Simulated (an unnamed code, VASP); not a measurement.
# Te2Mo in two plane-wave programs

Aim: how closely do two programs agree when they are given the same cell, functional and k mesh? The cell comes out of the VASP series on this material, whose earlier steps may have relaxed, scaled or displaced it; both programs get it as it stands.

Program: the unnamed code. Level of theory: plane waves, with VASP 6.6.1 beside it; relaxation of cell and atoms at PBEsol. Results are calculated unless marked as measured.

### 1. The starting structure

It takes space group P6_3/mmc (No. 194, hexagonal). Conventional cell: a = 3.495 Å, b = 3.495 Å, c = 13.996 Å, α = 90.00°, β = 90.00°, γ = 120.00°. Nearest to Te lie 3 Mo at 2.71 Å. Nearest to Mo lie 6 Te at 2.71 Å. Farther neighbours and most contacts between anions are not listed.

### 2. VASP: relaxation of cell and atoms, PBEsol

The relaxed volume is the usual yardstick between codes: its relative difference is about their pressure difference at one cell divided by the bulk modulus.

Lines of VASP's logs that name or quote its potential files are left out.

File INCAR:

```
SYSTEM = Te2Mo
PREC = Accurate
ENCUT = 450
EDIFF = 1E-06
NELM = 100
ISMEAR = 0
SIGMA = 0.03
LREAL = .FALSE.
ALGO = Normal
GGA = PS
NBANDS = 32
LORBIT = 11
LWAVE = .FALSE.
LCHARG = .FALSE.
KPAR = 4
IBRION = 2
NSW = 50
ISIF = 3
EDIFFG = -0.004
```

File POSCAR:

```
Te2Mo
1.0
    3.4946495174      0.0000000000      0.0000000000
   -1.7473247587      3.0264552594      0.0000000000
    0.0000000000      0.0000000000     13.9955059590
Te Mo
4 2
Direct
    0.6666666667      0.3333333333      0.3791324359
    0.3333333333      0.6666666667      0.8791324359
    0.6666666667      0.3333333333      0.1208675641
    0.3333333333      0.6666666667      0.6208675641
    0.6666666667      0.3333333333      0.7500000000
    0.3333333333      0.6666666667      0.2500000000
```

File KPOINTS:

```
Automatic mesh
0
Gamma
8 8 2
0 0 0
```

Potentials, in the order of the species: Te and Mo_sv (PBE family, release 64).

The run is started by

```
$ mpirun -np 4 vasp_std
```

Numbers of over 12 decimals in the logs are rounded to 6 here.

The log of the run:

```text
[banner, memory and clock lines left out]
running    4 mpi-ranks, on    1 nodes
 distrk:  each k-point on    1 cores,    4 groups
 distr:  one band on    1 cores,    1 groups

 POSCAR found type information on POSCAR TeMo
 POSCAR found :  2 types and       6 ions
|                                                                             |
|               ----> ADVICE to this user running VASP <----                  |
|                                                                             |
|     You enforced a specific xc type in the INCAR file but a different       |
|     [... a line on the potential file left out ...]
|     I HOPE YOU KNOW WHAT YOU ARE DOING!                                     |
|                                                                             |

 LDA part: xc-table for (Slater+PW92), standard interpolation
 POSCAR, INCAR and KPOINTS ok, starting setup
 FFT: planning ... GRIDC
 FFT: planning ... GRID_SOFT
 FFT: planning ... GRID
 WAVECAR not read
 entering main loop
       N       E                     dE             d eps       ncg     rms          rms(c)
DAV:   1     0.365687640762E+03    0.36569E+03   -0.25369E+04  1544   0.130E+03
DAV:   2    -0.189392236544E+02   -0.38463E+03   -0.37530E+03  1608   0.323E+02
DAV:   3    -0.403316838045E+02   -0.21392E+02   -0.21133E+02  1624   0.639E+01
DAV:   4    -0.408458550624E+02   -0.51417E+00   -0.51271E+00  1536   0.100E+01
DAV:   5    -0.408613066627E+02   -0.15452E-01   -0.15440E-01  1712   0.173E+00    0.233E+01
DAV:   6    -0.399167180932E+02    0.94459E+00   -0.85319E+00  1440   0.148E+01    0.889E+00
DAV:   7    -0.398301255568E+02    0.86593E-01   -0.77005E+00  1408   0.116E+01    0.644E+00
DAV:   8    -0.393948840285E+02    0.43524E+00   -0.16235E+00  1520   0.596E+00    0.318E+00
DAV:   9    -0.393940765069E+02    0.80752E-03   -0.23893E-01  1664   0.221E+00    0.127E+00
DAV:  10    -0.393870176863E+02    0.70588E-02   -0.46912E-02  1504   0.115E+00    0.339E-01
DAV:  11    -0.393871582638E+02   -0.14058E-03   -0.26716E-03  1632   0.254E-01    0.254E-01
DAV:  12    -0.393870838643E+02    0.74399E-04   -0.30398E-04  1528   0.826E-02    0.172E-01
DAV:  13    -0.393870408689E+02    0.42995E-04   -0.12967E-04  1600   0.599E-02    0.812E-02
DAV:  14    -0.393870395180E+02    0.13509E-05   -0.96937E-06  1464   0.127E-02    0.553E-02
DAV:  15    -0.393870381709E+02    0.13470E-05   -0.13354E-06   952   0.604E-03    0.301E-02
DAV:  16    -0.393870369219E+02    0.12490E-05   -0.26618E-06  1064   0.743E-03    0.131E-02
DAV:  17    -0.393870366979E+02    0.22397E-06   -0.44036E-07   784   0.327E-03
   1 F= -.39387037E+02 E0= -.39387037E+02  d E =-.393870E+02
 curvature:   0.00 expect dE= 0.000E+00 dE for cont linesearch  0.000E+00
 trial: gam= 0.00000 g(F)=  0.462E-07 g(S)=  0.183E-04 ort = 0.000E+00 (trialstep = 0.100E+01)
 search vector abs. value=  0.183E-04
 bond charge predicted
       N       E                     dE             d eps       ncg     rms          rms(c)
DAV:   1    -0.393872744840E+02   -0.23756E-03   -0.53602E-03  1376   0.539E-01    0.146E-01
DAV:   2    -0.393871418742E+02    0.13261E-03   -0.22528E-03  1448   0.258E-01    0.723E-02
DAV:   3    -0.393870405113E+02    0.10136E-03   -0.73096E-04  1464   0.109E-01    0.502E-02
DAV:   4    -0.393870347950E+02    0.57163E-05   -0.40104E-05  1328   0.316E-02    0.144E-02
DAV:   5    -0.393870316850E+02    0.31101E-05   -0.23739E-05  1496   0.266E-02    0.108E-02
DAV:   6    -0.393870325785E+02   -0.89356E-06   -0.28073E-06  1048   0.734E-03
   2 F= -.39387033E+02 E0= -.39387033E+02  d E =0.411940E-05
 trial-energy change:    0.000004  1 .order    0.000000   -0.000018    0.000019
 step:   0.3488(harm=  0.4970)  dis= 0.00001  next Energy=   -39.387040 (dE=-0.303E-05)
 bond charge predicted
       N       E                     dE             d eps       ncg     rms          rms(c)
DAV:   1    -0.393871441482E+02   -0.11246E-03   -0.23214E-03  1344   0.354E-01    0.944E-02
DAV:   2    -0.393870896333E+02    0.54515E-04   -0.94893E-04  1440   0.168E-01    0.464E-02
DAV:   3    -0.393870461217E+02    0.43512E-04   -0.30607E-04  1440   0.708E-02    0.330E-02
DAV:   4    -0.393870432114E+02    0.29103E-05   -0.16766E-05  1232   0.204E-02    0.959E-03
DAV:   5    -0.393870410945E+02    0.21169E-05   -0.10419E-05  1400   0.178E-02    0.689E-03
DAV:   6    -0.393870400868E+02    0.10076E-05   -0.10737E-06   680   0.492E-03    0.965E-04
DAV:   7    -0.393870399624E+02    0.12448E-06   -0.19564E-07   688   0.265E-03
   3 F= -.39387040E+02 E0= -.39387040E+02  d E =-.326443E-05
 curvature:  -0.23 expect dE=-0.529E-06 dE for cont linesearch -0.653E-08
 trial: gam= 0.08756 g(F)=  0.109E-05 g(S)=  0.125E-05 ort = 0.726E-06 (trialstep = 0.870E+00)
 search vector abs. value=  0.260E-05
 reached required accuracy - stopping structural energy minimisation
```

OUTCAR, selected parts (step 2):

```text
ion  position               nearest neighbor table
   1  0.667  0.333  0.379-   6 2.71   6 2.71   6 2.71   3 3.61
   2  0.333  0.667  0.879-   5 2.71   5 2.71   5 2.71   4 3.61
   3  0.667  0.333  0.121-   6 2.71   6 2.71   6 2.71   1 3.61
   4  0.333  0.667  0.621-   5 2.71   5 2.71   5 2.71   2 3.61
   5  0.667  0.333  0.750-   2 2.71   4 2.71   2 2.71   4 2.71   2 2.71   4 2.71
   6  0.333  0.667  0.250-   1 2.71   3 2.71   1 2.71   3 2.71   1 2.71   3 2.71

  LATTYP: Found a hexagonal cell.
 ALAT       =     3.4946495174
 C/A-ratio  =     4.0048382218

 Subroutine GETGRP returns: Found 24 space group operations
 (whereof 12 operations were pure point group operations)

The static configuration has the point symmetry D_3d.
 The point group associated with its full space group is D_6h.

 Found     20 irreducible k-points:

   k-points           NKPTS =     20   k-points in BZ     NKDIM =     20   number of bands    NBANDS=     32

   dimension x,y,z NGX =    24 NGY =   24 NGZ =   98
   dimension x,y,z NGXF=    48 NGYF=   48 NGZF=  196

   ENCUT  =  450.0 eV  33.07 Ry    5.75 a.u.   6.04  6.04 24.21*2*pi/ulx,y,z

   NELECT =      52.0000    total number of electrons

 k-points in reciprocal lattice and weights: Automatic mesh
   0.00000000  0.00000000  0.00000000       0.008
   0.12500000  0.00000000  0.00000000       0.047
   0.25000000  0.00000000  0.00000000       0.047
   0.37500000  0.00000000  0.00000000       0.047
   0.50000000  0.00000000  0.00000000       0.023
   0.12500000  0.12500000  0.00000000       0.047
   0.25000000  0.12500000  0.00000000       0.094
   0.37500000  0.12500000  0.00000000       0.094
   0.25000000  0.25000000  0.00000000       0.047
[...]
0.25000000  0.25000000  0.50000000       0.047
   0.37500000  0.25000000  0.50000000       0.047

 average (electrostatic) potential at core
       1 -85.8808       2 -85.8808       3 -85.8808       4 -85.8808       5 -73.1188
       6 -73.1188

 E-fermi :   8.4342

 k-point     1 :       0.0000    0.0000    0.0000
  band No.  band energies     occupation
    ...
     22       7.1407      2.00000
     23       7.1743      2.00000
     24       7.1743      2.00000
     25       7.7885      2.00000
     26       8.1306      2.00000
     27      11.1576      0.00000
     28      11.1576      0.00000
     29      11.2893      0.00000
     30      11.2893      0.00000
     31      11.3906      0.00000
    ...

 k-point     2 :       0.1250    0.0000    0.0000
  band No.  band energies     occupation
    ...
     22       6.9016      2.00000
     23       7.0777      2.00000
     24       7.0872      2.00000
     25       7.9038      2.00000
     26       8.0411      2.00000
     27      10.4659      0.00000
     28      10.5410      0.00000
     29      10.5568      0.00000
     30      10.6034      0.00000
     31      10.8982      0.00000
    ...

 k-point     3 :       0.2500    0.0000    0.0000
  band No.  band energies     occupation
    ...
     22       6.9805      2.00000
     23       7.0243      2.00000
     24       7.0565      2.00000
     25       7.2364      2.00000
     26       7.3257      2.00000
     27       9.3414      0.00000
     28       9.9296      0.00000
     29      10.0905      0.00000
     30      10.1185      0.00000
     31      10.4068      0.00000
    ...

  Total       -0.0049727     -0.0049727      0.0102731      0.0000000      0.0000000      0.0000000
  in kB       -0.0538367     -0.0538367      0.1112204      0.0000000      0.0000000      0.0000000
  external PRESSURE =       0.0011823 kB  Pullay stress =       0.0000000 kB

  energy-cutoff  :      450.00
  volume of cell :      147.99
      direct lattice vectors                 reciprocal lattice vectors
     3.494345089 -0.000000000  0.000000000     0.286176658  0.165224171  0.000000000
    -1.747172544  3.026191617 -0.000000000     0.000000000  0.330448341 -0.000000000
    -0.000000000  0.000000000 13.994777244     0.000000000  0.000000000  0.071455228

 POSITION                                       TOTAL-FORCE (eV/Angst)
 -----------------------------------------------------------------------------------
      1.74717      1.00873      5.30587        -0.000000      0.000000      0.002371
     -0.00000      2.01746     12.30325         0.000000     -0.000000      0.002371
      1.74717      1.00873      1.69152         0.000000      0.000000     -0.002371
     -0.00000      2.01746      8.68891         0.000000     -0.000000     -0.002371
      1.74717      1.00873     10.49608        -0.000000      0.000000      0.000000
     -0.00000      2.01746      3.49869        -0.000000     -0.000000      0.000000
 -----------------------------------------------------------------------------------
    total drift:                                0.000000     -0.000000      0.000000

  FREE ENERGIE OF THE ION-ELECTRON SYSTEM (eV)
  ---------------------------------------------------
  free  energy   TOTEN  =       -39.3870399624 eV

  energy  without entropy=      -39.3870399624  energy(sigma->0) =      -39.38703996

 reached required accuracy - stopping structural energy minimisation

 total charge
# of ion       s       p       d       tot
------------------------------------------
    1        1.386   1.974   0.066   3.426
    2        1.386   1.974   0.066   3.426
    3        1.386   1.974   0.066   3.426
    4        1.386   1.974   0.066   3.426
    5        2.259   6.149   4.006  12.414
    6        2.259   6.149   4.006  12.414
--------------------------------------------------
tot         10.063  20.194   8.277  38.534

[... 3 further parts left out ...]
```

CONTCAR:

```
Te2Mo
   1.00000000000000
     3.4943450888872141   -0.0000000000000000    0.0000000000000000
    -1.7471725444436070    3.0261916165742888   -0.0000000000000000
    -0.0000000000000000    0.0000000000000000   13.9947772437697164
  Te              Mo
     4     2
Direct
     0.6666666667000030    0.3333333332999970    0.3791318476882493
     0.3333333332999970    0.6666666667000030    0.8791318476882493
     0.6666666667000030    0.3333333332999970    0.1208681523117507
     0.3333333332999970    0.6666666667000030    0.6208681523117507
     0.6666666667000030    0.3333333332999970    0.7500000000000000
     0.3333333332999970    0.6666666667000030    0.2500000000000000
```

This run has no spin polarisation, although Mo can carry a moment. LASPH is off, so gradient terms of the non-spherical density inside the spheres are left out; for open d or f shells this can shift gaps and moments.

(Continued in part 2 of 2.)

[Lines on the potential files, build, host, timing and source positions are cut from VASP's logs without a mark.]

[Logs are printed without paths, hosts, clocks, repeated set-up lines and the standing remarks that a program may print on its own settings, such as how far it seeks lower states.]

[Hosts, paths, dates, database ids (printed as entryN), source tags and the programs' standing remarks are cut or masked in the printed files.]
